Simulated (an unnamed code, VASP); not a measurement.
# BAs in two plane-wave programs, part 2 of 2

Aim: how closely do two programs agree when they are given the same cell, functional and k mesh? The structure shown is the end of the unnamed-code relaxation below.

VASP 6.6.1 and the unnamed code.

So far. Step 6 (VASP: single point, PBE, pair 2): The run ends at a pressure of 5.02 GPa.

## Step 7: Comparison

What differs besides the data sets and the points named for the pairs above, as far as they apply: the data sets hold 18 valence electrons in the unnamed code (on its PAW soft_1 files) and 8 in VASP. Total energies have different zeros and are not compared.

The two programs side by side:

```
              quantity  unnamed  VASP  difference
        pressure (GPa)    4.33   5.02       -0.69
gap on the k mesh (eV)   0.955  0.946      +0.009
```

A gap on the mesh is an upper bound, since the band edges may lie between its points.

## Step 8: unnamed code: relaxation, PBE

This run makes the geometry at which the two programs are then compared. The cell compared in this pair holds 27.39 Å³, against 26.96 Å³ for the pair before.

The structure compared here is the end of the unnamed-code relaxation.

input.yaml reads:

```yaml
crystal:
  lattice:
    - [0.0, 2.3806173713, 2.4046640114]
    - [2.3806173713, 0.0, 2.4046640114]
    - [2.3806173713, 2.3806173713, 0.0]
  atoms:
    - { symbol: B, position: [0.0, 0.0, 0.0] }
    - { symbol: As, position: [0.75, 0.75, 0.75] }
  conventional_axes: [[-1, 1, 1], [1, -1, 1], [1, 1, -1]]
kpoints:
  mp_grid: { grid: [12, 12, 12] }
hamiltonian:
  xc: pbe
  pseudopotentials: { kind: paw, paw: { folder: soft_1 } }
scf:
  occupations: { method: gaussian, width: 0.02 }
output:
  forces: true
  stress: true
  eigenvalues: true
relax:
  adjacent_minimum: "off"
  f_tol: 0.001
  max_steps: 60
  cell: { stress_tol: 0.01, fix: [a, b, gamma] }
```

Started as:

```sh
dft run input.yaml --threads 4 --pin off --max-ram 10240MiB --backend cpu --events-out ev --progress --plain --runs-dir out
```

Numbers of over 12 decimals in the logs are rounded to 6 here.

Log:

```text
[...]
Crystal: 2 atoms, lattice volume = 27.256 Å³
Basis set: ecut = 420 eV, 533 PW (Γ), exchange–correlation on 48×48×48 points (8 copies of the dense FFT grid, shifted against one another)
Bands: 13, of which v1, the nominal top of the filled ones, is band 9 counted from 1 (8 counted from 0)
Symmetry: 8 space group operations
[...]
k-points: 163 of 1728 (time reversal used)
[...]
k-point 162: bands = [... 5 lower, -0.6575, 2.0556, 6.6635, 6.6635, 12.1830, 12.2030, 21.9558, 21.9558]
--- Relaxed structure (3 steps of the walk, 3 accepted, 1 SCFs on fresh bases) ---
[...]
cell:  # Å, volume = 27.3852 Å³
    - [0, 2.3806173713, 2.416053]
    - [2.3806173713, 0, 2.416053]
    - [2.3806173713, 2.3806173713, 0]
  atoms:
    - { symbol: B, position: [0, 0, 0] }
    - { symbol: As, position: [0.75, 0.75, 0.75] }
[key lines of the parts left out:]
SCF converged after 5 iterations
Free energy (F): -5012.106477 eV
Fermi energy:    11.216317 eV
P = ⅓ Tr σ = 2.0830 GPa (20.830 kbar)
```

Wall time 5.3 s (4 threads of Arm Neoverse V2, shared host); peak memory 0.39 GiB.

## Step 9: VASP: single point, PBE, pair 3

The same cell, functional, mesh and smearing now go to VASP, with its own data sets.

INCAR reads:

```
SYSTEM = BAs
PREC = Accurate
ENCUT = 500
EDIFF = 1E-06
NELM = 120
ISMEAR = 0
SIGMA = 0.02
LREAL = .FALSE.
ALGO = Normal
GGA = PE
NBANDS = 10
LORBIT = 11
LWAVE = .FALSE.
LCHARG = .FALSE.
ISIF = 2
LASPH = .TRUE.
GGA_COMPAT = .FALSE.
EFERMI = MIDGAP
KPAR = 2
```

POSCAR reads:

```
BAs
1.0
    0.0000000000      2.3806173713      2.4160534594
    2.3806173713      0.0000000000      2.4160534594
    2.3806173713      2.3806173713      0.0000000000
B As
1 1
Direct
    0.0000000000      0.0000000000      0.0000000000
    0.7500000000      0.7500000000      0.7500000000
```

KPOINTS reads:

```
Automatic mesh
0
Gamma
12 12 12
0 0 0
```

Potentials, in the order of the species: B and As (PBE family, release 64).

Started as:

```sh
mpirun -np 2 vasp_std
```

Log:

```text
[... set-up lines as in an earlier step ...]
 entering main loop
       N       E                     dE             d eps       ncg     rms          rms(c)
DAV:   1     0.120328915832E+02    0.12033E+02   -0.37835E+03  3260   0.689E+02
DAV:   2    -0.114091878026E+02   -0.23442E+02   -0.22387E+02  4714   0.105E+02
DAV:   3    -0.120340904726E+02   -0.62490E+00   -0.62365E+00  3860   0.169E+01
DAV:   4    -0.120358530877E+02   -0.17626E-02   -0.17625E-02  3958   0.100E+00
[...]
DAV:  10    -0.114064436496E+02   -0.16397E-03   -0.21988E-04  3606   0.956E-02    0.133E-02
DAV:  11    -0.114064491491E+02   -0.54995E-05   -0.58534E-06  4094   0.174E-02    0.113E-02
DAV:  12    -0.114064491389E+02    0.10202E-07   -0.27839E-06  3598   0.974E-03
   1 F= -.11406449E+02 E0= -.11406449E+02  d E =0.000000E+00
```

Hardware: 2 MPI ranks of Intel Xeon at 2.60GHz (Ice Lake), shared host.

OUTCAR, selected parts (step 9):

```text
  Total        0.6425970      0.6425970      0.1125015      0.0000000      0.0000000      0.0000000
  in kB       37.5952978     37.5952978      6.5819290      0.0000000      0.0000000      0.0000000
  external PRESSURE =      27.2575082 kB  Pullay stress =       0.0000000 kB

 POSITION                                       TOTAL-FORCE (eV/Angst)
 -----------------------------------------------------------------------------------
      0.00000      0.00000      0.00000         0.000000      0.000000     -0.000000
      3.57093      3.57093      3.62408        -0.000000     -0.000000      0.000000
 -----------------------------------------------------------------------------------
    total drift:                                0.000000      0.000000      0.000000

  FREE ENERGIE OF THE ION-ELECTRON SYSTEM (eV)
  ---------------------------------------------------
  free  energy   TOTEN  =       -11.4064491389 eV

  energy  without entropy=      -11.4064491389  energy(sigma->0) =      -11.40644914

[... 1 part as in an earlier step ...]

[... 2 further parts left out ...]
[key lines of the parts left out:]
E-fermi :   6.6597
```

The run ends at a pressure of 2.73 GPa.

## Step 10: Differences

What differs besides the data sets and the points named for the pairs above, as far as they apply: the data sets hold 18 valence electrons in the unnamed code (on its PAW soft_1 files) and 8 in VASP. Total energies have different zeros and are not compared.

The two programs side by side:

```
              quantity  unnamed  VASP  difference
        pressure (GPa)    2.08   2.73       -0.64
gap on the k mesh (eV)   1.086  1.077      +0.009
```

A gap on the mesh is an upper bound, since the band edges may lie between its points.

## Step 11: Summary of results

```
difference in gap on the k mesh (single point, PBE, pair 1) : 0.0098 eV
difference in pressure (single point, PBE, pair 1)          : -0.75 GPa
difference in gap on the k mesh (single point, PBE, pair 2) : 0.0094 eV
difference in pressure (single point, PBE, pair 2)          : -0.69 GPa
difference in gap on the k mesh (single point, PBE, pair 3) : 0.0091 eV
difference in pressure (single point, PBE, pair 3)          : -0.64 GPa
```

**Reading.** The difference in pressure is -0.75 GPa (single point, PBE, pair 1), within the 1 GPa picked in this series as the mark of a large difference. The data sets hold unlike numbers of valence electrons (18 in the unnamed code and 8 in VASP), so part of the differences may come from the potentials. 5 further pairs of this series are not shown here. Such differences can come from data sets, numerical settings and the points named under the comparisons, not from the functional's error against experiment.

[Lines on the potential files, build, host, timing and source positions are cut from VASP's logs without a mark.]

[Logs are printed without paths, hosts, clocks, repeated set-up lines and the standing remarks that a program may print on its own settings, such as how far it seeks lower states.]

[Hosts, paths, dates, database ids (printed as entryN), source tags and the programs' standing remarks are cut or masked in the printed files.]

[VASP runs that did not converge can be left out without a line of their own.]
